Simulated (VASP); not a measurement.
# A VASP study of SmS (r2SCAN + U): structure first, properties next, part 8 of 8

What structure and properties does r2SCAN + U give SmS, and how near are they to the measured ones? The start is a cell from a database of measured crystal structures.

VASP 6.6.1, plane waves and PAW; the level of theory is named at each step.

Still holding for the runs below: The cell holds one magnetic atom, so no antiferromagnetic order fits into it. The k-mesh is coarse for a metal. DFT+U on an f shell has many metastable occupations, and no search among them was made.

So far, moment of the cell, from the last line of the log (μB): step 2 (full relaxation (r2SCAN + U)) 5.87; step 3 (second relaxation) 5.87; step 5 (band structure (r2SCAN + U)) 5.87; step 6 (density of states (r2SCAN + U)) 5.90; step 8 (independent-particle dielectric function (r2SCAN + U)) 5.86. The relaxed cell has a = 5.845 Å (conventional setting).

The database entry behind the starting cell differs from later determinations by our own check (inexact against later determinations), so it need not match the best structure at ambient conditions.

## Step 9: Bands along the symmetry lines (r2SCAN + U + SOC) (continued)

Level of this step: r2SCAN, DFT+U (Sm f 6 eV), spin-orbit coupling, spin-polarised from a ferromagnetic start; plane waves and PAW (Sm, S) (VASP).

From OUTCAR (step 9):

```text
   k-points           NKPTS =    125   k-points in BZ     NKDIM =    125   number of bands    NBANDS=     34

   NELECT =      22.0000    total number of electrons

atom =   1  type =  1  l = 3

 onsite density matrix

spin component  1

  0.4891 -0.0162  0.0057 -0.0044 -0.0151 -0.0040 -0.0021     -0.0000  0.0056 -0.0153  0.0012 -0.0096 -0.0022  0.4842
 -0.0162  0.9692  0.0005  0.0012 -0.0004 -0.0001 -0.0057     -0.0056  0.0000 -0.0005  0.0001 -0.0006  0.0023  0.0160
  0.0057  0.0005  0.9619  0.0002 -0.0003 -0.0001  0.0151      0.0153  0.0005  0.0000 -0.0002  0.0013  0.0001 -0.0071
 -0.0044  0.0012  0.0002  0.9047  0.0005 -0.0011 -0.0013     -0.0012 -0.0001  0.0002 -0.0000 -0.0000 -0.0002  0.0043
 -0.0151 -0.0004 -0.0003  0.0005  0.9618 -0.0001  0.0105      0.0096  0.0006 -0.0013  0.0000 -0.0000  0.0000  0.0152
 -0.0040 -0.0001 -0.0001 -0.0011 -0.0001  0.9700  0.0023      0.0022 -0.0023 -0.0001  0.0002 -0.0000 -0.0000  0.0039
 -0.0021 -0.0057  0.0151 -0.0013  0.0105  0.0023  0.4947     -0.4842 -0.0160  0.0071 -0.0043 -0.0152 -0.0039 -0.0000

spin component  2

 -0.0006  0.0251  0.0002  0.0003 -0.0000 -0.0002 -0.0000     -0.0001  0.0001  0.0001 -0.0000 -0.0002 -0.0251  0.0001
 -0.0130 -0.0003  0.0250  0.0000 -0.0001  0.0000  0.0009      0.0009  0.0001  0.0001 -0.0001 -0.0249 -0.0001 -0.0140
  0.0004 -0.0183 -0.0003 -0.0000  0.0000 -0.0001  0.0004      0.0004 -0.0001  0.0001 -0.0325 -0.0000 -0.0183 -0.0003
 -0.0000  0.0000  0.0001 -0.0003 -0.0313  0.0000 -0.0001     -0.0002 -0.0000  0.0312  0.0001 -0.0000 -0.0000 -0.0000
  0.0000  0.0001  0.0000  0.0326 -0.0003 -0.0185 -0.0004     -0.0004  0.0183  0.0000  0.0000  0.0001 -0.0001 -0.0000
 -0.0008 -0.0000 -0.0000  0.0001  0.0251 -0.0004 -0.0130      0.0139  0.0000  0.0248  0.0000 -0.0001  0.0000  0.0008
  0.0001  0.0001 -0.0000 -0.0003  0.0000  0.0254 -0.0007     -0.0000  0.0252 -0.0000  0.0003 -0.0001  0.0002 -0.0000

spin component  3

 -0.0006 -0.0130  0.0004 -0.0000  0.0000 -0.0008  0.0001      0.0001 -0.0009 -0.0004  0.0002  0.0004 -0.0139  0.0000
  0.0251 -0.0003 -0.0183  0.0000  0.0001 -0.0000  0.0001     -0.0001 -0.0001  0.0001  0.0000 -0.0183 -0.0000 -0.0252
  0.0002  0.0250 -0.0003  0.0001  0.0000 -0.0000 -0.0000     -0.0001 -0.0001 -0.0001 -0.0312 -0.0000 -0.0248  0.0000
  0.0003  0.0000 -0.0000 -0.0003  0.0326  0.0001 -0.0003      0.0000  0.0001  0.0325 -0.0001 -0.0000 -0.0000 -0.0003
 -0.0000 -0.0001  0.0000 -0.0313 -0.0003  0.0251  0.0000      0.0002  0.0249  0.0000  0.0000 -0.0001  0.0001  0.0001
 -0.0002  0.0000 -0.0001  0.0000 -0.0185 -0.0004  0.0254      0.0251  0.0001  0.0183  0.0000  0.0001 -0.0000 -0.0002
 -0.0000  0.0009  0.0004 -0.0001 -0.0004 -0.0130 -0.0007     -0.0001  0.0140  0.0003  0.0000  0.0000 -0.0008  0.0000

spin component  4

  0.0044  0.0013  0.0008  0.0007  0.0017  0.0007  0.0004     -0.0000 -0.0007  0.0017 -0.0002  0.0017  0.0014 -0.0013
  0.0013  0.0018 -0.0001 -0.0001  0.0001  0.0000  0.0007      0.0007  0.0000  0.0001 -0.0000  0.0001 -0.0009 -0.0012
  0.0008 -0.0001  0.0034 -0.0000 -0.0000  0.0000 -0.0017     -0.0017 -0.0001  0.0000 -0.0000 -0.0007 -0.0001  0.0002
  0.0007 -0.0001 -0.0000  0.0049  0.0000  0.0001  0.0002      0.0002  0.0000  0.0000  0.0000 -0.0000  0.0000 -0.0007
  0.0017  0.0001 -0.0000  0.0000  0.0034  0.0000 -0.0026     -0.0017 -0.0001  0.0007  0.0000 -0.0000  0.0000 -0.0017
  0.0007  0.0000  0.0000  0.0001  0.0000  0.0025 -0.0014     -0.0014  0.0009  0.0001 -0.0000 -0.0000 -0.0000 -0.0007
  0.0004  0.0007 -0.0017  0.0002 -0.0026 -0.0014  0.0030      0.0013  0.0012 -0.0002  0.0007  0.0017  0.0007 -0.0000

 occupancies and eigenvectors

  o = -0.0038  v =  0.0091  0.0243  0.0005 -0.0072  0.0039  0.0107 -0.0044 -0.2425  0.3171 -0.1481  0.0974 -0.0530 -0.0918 -0.3112      0.0000  0.0222 -0.0023 -0.0222  0.0019 -0.0117  0.0078 -0.3271  0.0681  0.2582  0.0369  0.4801  0.2888  0.4534
[...]
o =  0.9702  v = -0.0137 -0.4882 -0.0078 -0.0023 -0.0007 -0.5054  0.0178 -0.0244  0.0001  0.0017 -0.0006 -0.0008 -0.0004 -0.0275      0.0000 -0.5460 -0.0158 -0.0224  0.0051  0.4510 -0.0260 -0.0274 -0.0000  0.0005  0.0000 -0.0005  0.0006  0.0246
  o =  0.9737  v =  0.0246 -0.6551 -0.0011 -0.0089 -0.0013 -0.1899  0.0066  0.0015 -0.0000  0.0253  0.0002  0.0066  0.0001 -0.0006      0.0000  0.1756  0.0051  0.0130  0.0009 -0.7082 -0.0041 -0.0002  0.0001 -0.0072 -0.0000  0.0263  0.0001 -0.0016
  o =  0.9770  v =  0.6996 -0.0089 -0.0864 -0.0012  0.0083 -0.0095 -0.0073 -0.0014 -0.0231 -0.0003 -0.0007 -0.0000  0.0000 -0.0005      0.0000 -0.0086 -0.0106 -0.0007  0.0557  0.0288  0.7057 -0.0005 -0.0002 -0.0001  0.0010 -0.0004 -0.0158  0.0006

 E-fermi :   4.4889

 k-point     1 :       0.0000    0.0000    0.0000
  band No.  band energies     occupation
    ...
     17       2.9021      1.00000
     18       2.9659      1.00000
     19       3.3493      1.00000
     20       3.9032      1.00000
     21       4.1289      1.00000
     22       4.7794      0.00000
     23       5.9346      0.00000
     24       6.0172      0.00000
     25       6.0806      0.00000
     26       6.5687      0.00000
    ...

 k-point     2 :       0.2000    0.0000    0.0000
  band No.  band energies     occupation
    ...
     18       2.9729      1.00000
     19       3.3242      1.00000
     20       3.7302      1.00000
     21       3.8972      1.00000
     22       4.4192      0.97569
     23       6.3022      0.00000
     24       6.7116      0.00000
     25       6.7950      0.00000
     26       6.8623      0.00000
     27       7.4115      0.00000
    ...

  Total        1.3524322      1.3096491      1.3346537     -0.0421126      0.0006617     -0.0015231
  in kB       43.4016010     42.0286235     42.8310599     -1.3514561      0.0212345     -0.0488779
  external PRESSURE =      42.7537615 kB  Pullay stress =       0.0000000 kB

 POSITION                                       TOTAL-FORCE (eV/Angst)
 -----------------------------------------------------------------------------------
      2.92256      2.92256      2.92256         0.000007     -0.000090      0.000086
      0.00000      0.00000      0.00000        -0.000007      0.000090     -0.000086
 -----------------------------------------------------------------------------------
    total drift:                               -0.000120     -0.000144      0.000226

  FREE ENERGIE OF THE ION-ELECTRON SYSTEM (eV)
  ---------------------------------------------------
  free  energy   TOTEN  =       -48.5429594134 eV

  energy  without entropy=      -48.5422839140  energy(sigma->0) =      -48.54262166

 orbital moment (x)

 # of ion     p       d       f       tot
 ------------------------------------------------
  1         0.000   0.000   0.032   0.032
  2         0.000   0.000   0.000   0.000
 ------------------------------------------------
            0.000   0.000   0.032   0.032

 orbital moment (y)

 # of ion     p       d       f       tot
 ------------------------------------------------
  1         0.000  -0.000  -0.003  -0.003
  2        -0.000   0.000   0.000  -0.000
 ------------------------------------------------
           -0.000  -0.000  -0.003  -0.003

 orbital moment (z)

 # of ion     p       d       f       tot
 ------------------------------------------------
  1        -0.014  -0.007  -2.910  -2.931
  2        -0.000   0.000   0.000  -0.000
 ------------------------------------------------
           -0.014  -0.007  -2.910  -2.931

 Spin-Orbit-Coupling matrix elements
 Ion:    1  E_soc:     -1.1624021
 Ion:    2  E_soc:     -0.0023164

 magnetization (x)
# of ion       s       p       d       f       tot
--------------------------------------------------
    1        0.000   0.000  -0.000  -0.006  -0.006
    2        0.000   0.000   0.000   0.000   0.000
--------------------------------------------------
tot          0.000   0.000  -0.000  -0.006  -0.006

 magnetization (y)
# of ion       s       p       d       f       tot
--------------------------------------------------
    1        0.000   0.000   0.000  -0.001  -0.001
    2        0.000  -0.000   0.000   0.000  -0.000
--------------------------------------------------
tot          0.000   0.000   0.000  -0.001  -0.001

 magnetization (z)
# of ion       s       p       d       f       tot
--------------------------------------------------
    1       -0.033  -0.160   0.064   5.722   5.593
    2       -0.009  -0.069   0.000   0.000  -0.079
--------------------------------------------------
tot         -0.042  -0.229   0.064   5.722   5.515

[... 4 parts as in an earlier step ...]

[... 8 further parts left out ...]
```

At this level the cell is under a pressure of 4.3 GPa, so at these settings it is away from equilibrium.

This step gave:

```yaml
scf_cycles: 75
bands: 34
irreducible_k_points: 125
free_energy_toten: -48.54 eV
energy_at_zero_smearing: -48.54 eV
fermi_energy: 4.489 eV
pressure: 4.275 GPa
moment_of_the_cell_from_the_last_line_of_the_log: -0.005891, -6.80e-4, 5.972 μB
```

Spin moment in the PAW sphere by atom:

| atom | x (μB) | y (μB) | z (μB) | size |
| --- | --- | --- | --- | --- |
| Sm1 | -0.01 | 0.00 | 5.59 | 5.59 |
| S2 | 0.00 | 0.00 | -0.08 | 0.08 |

Orbital moment by atom:

| atom | x (μB) | y (μB) | z (μB) | size |
| --- | --- | --- | --- | --- |
| Sm1 | 0.03 | 0.00 | -2.93 | 2.93 |
| S2 | 0.00 | 0.00 | 0.00 | 0.00 |

On-site spin-orbit energy by atom:

| atom | on-site spin-orbit energy (eV) |
| --- | --- |
| Sm1 | -1.16 |
| S2 | 0.00 |

Electronic bands along the path, in eV, zero at the Fermi level; # counts the bands kept:

| point | #9 | #10 | #11 | #12 | #13 | #14 | #15 | #16 |
| --- | --- | --- | --- | --- | --- | --- | --- | --- |
| Γ | -1.14 | -0.58 | -0.36 | 0.29 | 1.45 | 1.53 | 1.59 | 2.08 |
| 0.53 of the way | -1.13 | -0.79 | -0.46 | 0.01 | 0.27 | 0.88 | 3.14 | 3.32 |
| X | -1.04 | -0.84 | -0.53 | -0.43 | -0.04 | 0.12 | 3.87 | 3.98 |
| 0.53 of the way | -1.12 | -0.84 | -0.57 | -0.33 | 0.77 | 1.07 | 3.72 | 4.36 |
| W | -1.14 | -0.85 | -0.66 | -0.30 | 2.18 | 2.50 | 2.70 | 2.93 |
| 0.53 of the way | -1.14 | -0.85 | -0.69 | -0.29 | 1.27 | 1.73 | 3.69 | 4.14 |
| K | -1.15 | -0.86 | -0.70 | -0.29 | 0.96 | 1.42 | 4.15 | 4.52 |
| 0.47 of the way | -1.18 | -0.79 | -0.63 | -0.20 | 2.42 | 2.73 | 2.78 | 3.38 |
| Γ | -1.14 | -0.58 | -0.36 | 0.29 | 1.45 | 1.53 | 1.59 | 2.08 |
| 0.53 of the way | -1.17 | -0.81 | -0.65 | -0.16 | 2.06 | 2.53 | 2.74 | 2.84 |
| L | -1.17 | -0.88 | -0.72 | -0.27 | 3.47 | 3.90 | 4.06 | 4.31 |
| 0.53 of the way | -1.14 | -0.87 | -0.72 | -0.27 | 2.56 | 3.05 | 3.54 | 4.15 |
| U | -1.11 | -0.87 | -0.69 | -0.25 | 1.22 | 1.62 | 3.78 | 4.58 |
| 0.53 of the way | -1.13 | -0.85 | -0.64 | -0.29 | 1.65 | 2.03 | 3.11 | 3.81 |
| W | -1.14 | -0.85 | -0.66 | -0.30 | 2.18 | 2.50 | 2.70 | 2.93 |
| 0.53 of the way | -1.15 | -0.86 | -0.70 | -0.28 | 2.69 | 3.15 | 3.24 | 3.73 |
| L | -1.17 | -0.88 | -0.72 | -0.27 | 3.47 | 3.90 | 4.06 | 4.31 |
| 0.53 of the way | -1.16 | -0.86 | -0.71 | -0.28 | 2.33 | 2.86 | 3.85 | 4.17 |
| K | -1.15 | -0.86 | -0.70 | -0.29 | 0.96 | 1.42 | 4.15 | 4.52 |
| jump to U | -1.11 | -0.87 | -0.69 | -0.25 | 1.22 | 1.62 | 3.78 | 4.58 |
| 0.53 of the way | -1.07 | -0.85 | -0.63 | -0.22 | 0.18 | 0.50 | 3.94 | 4.29 |
| X | -1.04 | -0.84 | -0.53 | -0.43 | -0.04 | 0.12 | 3.87 | 3.98 |

Of the projections kept (Sm, S), the largest for each band there; the rest of the weight can lie on other orbitals:

| point | #9 | #10 | #11 | #12 | #13 | #14 | #15 | #16 |
| --- | --- | --- | --- | --- | --- | --- | --- | --- |
| Γ | Sm 1.00 | Sm 0.94 | Sm 0.92 | Sm 0.90 | Sm 1.00 | Sm 1.00 | Sm 1.00 | Sm 1.00 |
| X | Sm 0.98 | Sm 1.00 | Sm 1.00 | Sm 0.95 | Sm 0.97 | Sm 1.00 | Sm 1.00 | Sm 1.00 |
| W | Sm 1.00 | Sm 1.00 | Sm 0.99 | Sm 1.00 | Sm 0.80 | Sm 0.79 | Sm 0.75 | Sm 0.74 |
| K | Sm 1.00 | Sm 1.00 | Sm 1.00 | Sm 1.00 | Sm 0.84 | Sm 0.82 | Sm 1.00 | Sm 0.79 |
| Γ | Sm 1.00 | Sm 0.94 | Sm 0.92 | Sm 0.90 | Sm 1.00 | Sm 1.00 | Sm 1.00 | Sm 1.00 |
| L | Sm 1.00 | Sm 1.00 | Sm 1.00 | Sm 1.00 | Sm 0.95 | Sm 0.80 | Sm 0.74 | Sm 0.97 |

There is no gap at this level.

## Step 10: What came out

- relaxed volume: 24.96 Å³/atom
- relaxed conventional cell a, b, c: 5.845, 5.845, 5.845 Å
- space group after relaxing, within 0.02 Å: Fm-3m (No. 225)
- moment of the cell (7×7×7 mesh): 5.87 μB
- largest site moment (7×7×7 mesh): 5.45 μB on Sm1
- band gap: none, a metal
- DOS at the Fermi level: 2.08 states/eV/cell
- highest zone-centre mode: 204 cm⁻¹
- band gap (r2SCAN + U + SOC): none, a metal

With r2SCAN + U, SmS relaxes to 24.96 Å³/atom in space group Fm-3m, comes out as a metal and keeps moments of up to 5.45 μB (7×7×7 mesh). Against the listed cell the volume lies -1.8 %. Band structure (r2SCAN + U), spin down: Of the bands kept, 1 crosses the Fermi level on this path. Zone-centre phonons (r2SCAN + U): The highest mode in this list at Γ, 203.9 cm⁻¹, is mostly motion of S (82 % of the kinetic energy). Bands along the symmetry lines (r2SCAN + U + SOC): Of the orbital moment by atom, the largest in size is 2.93 μB, on Sm1. Bands along the symmetry lines (r2SCAN + U + SOC): Of the bands kept, 2 cross the Fermi level on this path (spinor bands, one electron each). Experiment finds a gap of 0.4 eV (arxiv:0809.1306), which r2SCAN + U misses altogether here. The k-sampling is coarse for a metal, so the Fermi level, moments, pressures and the shape of the cell carry errors. Only the typed magnetic starts were tried, so the magnetic ground state may differ and with it the other results. Modes at Γ alone can't show that the crystal is stable at other wave vectors. No search among competing phases was made, and a listed structure need not be the one stable at ambient conditions. All values are for a static lattice at zero temperature.

Calculation against experiment:

| quantity | measured | r2SCAN, DFT+U |
| --- | --- | --- |
| lattice constant a (Å) | 5.967 | 5.845 (-2.0 %) |
| infrared mode, TO phonon at Gamma, from … (cm⁻¹) | 181 | 204 (+12.3 %) |

Measured values from arxiv:cond-mat/0606002 (2006) and arxiv:2302.12998 (2023).

**Verdict.** The lattice constant a is off by -2.0 %. The infrared mode is off by +12.3 %. The magnetic state of these runs (an ordered one) need not be that of the sample, so the match is not graded. For lattice constants and infrared mode the calculation has a static lattice, without zero-point motion or thermal expansion (measured at up to 300 K).

Measured cost of this study's runs, whether or not they are used above (VASP, SmS, 2 atoms, cutoff 450 eV), all on 2 MPI ranks of Intel Xeon 6975P-C (Granite Rapids), shared host:

| run | level | k-mesh | runs | wall time |
| --- | --- | --- | --- | --- |
| cell relaxation | r2SCAN+U, spin-polarised | 7×7×7 | 2 | 2.5 to 2.7 min each |
| SCF | r2SCAN+U, spin-polarised | 7×7×7 | 1 | 69 s |
| SCF and bands | r2SCAN+U, spin-polarised | 7×7×7 | 1 | 5 min |
| SCF and DOS | r2SCAN+U, spin-polarised | 10×10×10 | 1 | 2.6 min |
| finite displacements | r2SCAN+U, spin-polarised | 11×11×11 | 1 | 16 min |
| SCF and optical response | r2SCAN+U, spin-polarised | 10×10×10 | 1 | 3.4 min |
| SCF and bands | r2SCAN+U, spin-orbit | 5×5×5 | 1 | 78 min |

[Lines on the potential files, build, host, timing and source positions are cut from VASP's logs without a mark.]

[Logs are printed without paths, hosts, clocks, repeated set-up lines and the standing remarks that a program may print on its own settings, such as how far it seeks lower states.]

[Hosts, paths, dates, database ids (printed as entryN), source tags and the programs' standing remarks are cut or masked in the printed files.]

[A measured line is paired with the nearest computed mode of its activity, which favours agreement.]

[In band tables of VASP the shares of atoms and orbitals are scaled to a sum of 1 inside the atoms' spheres.]
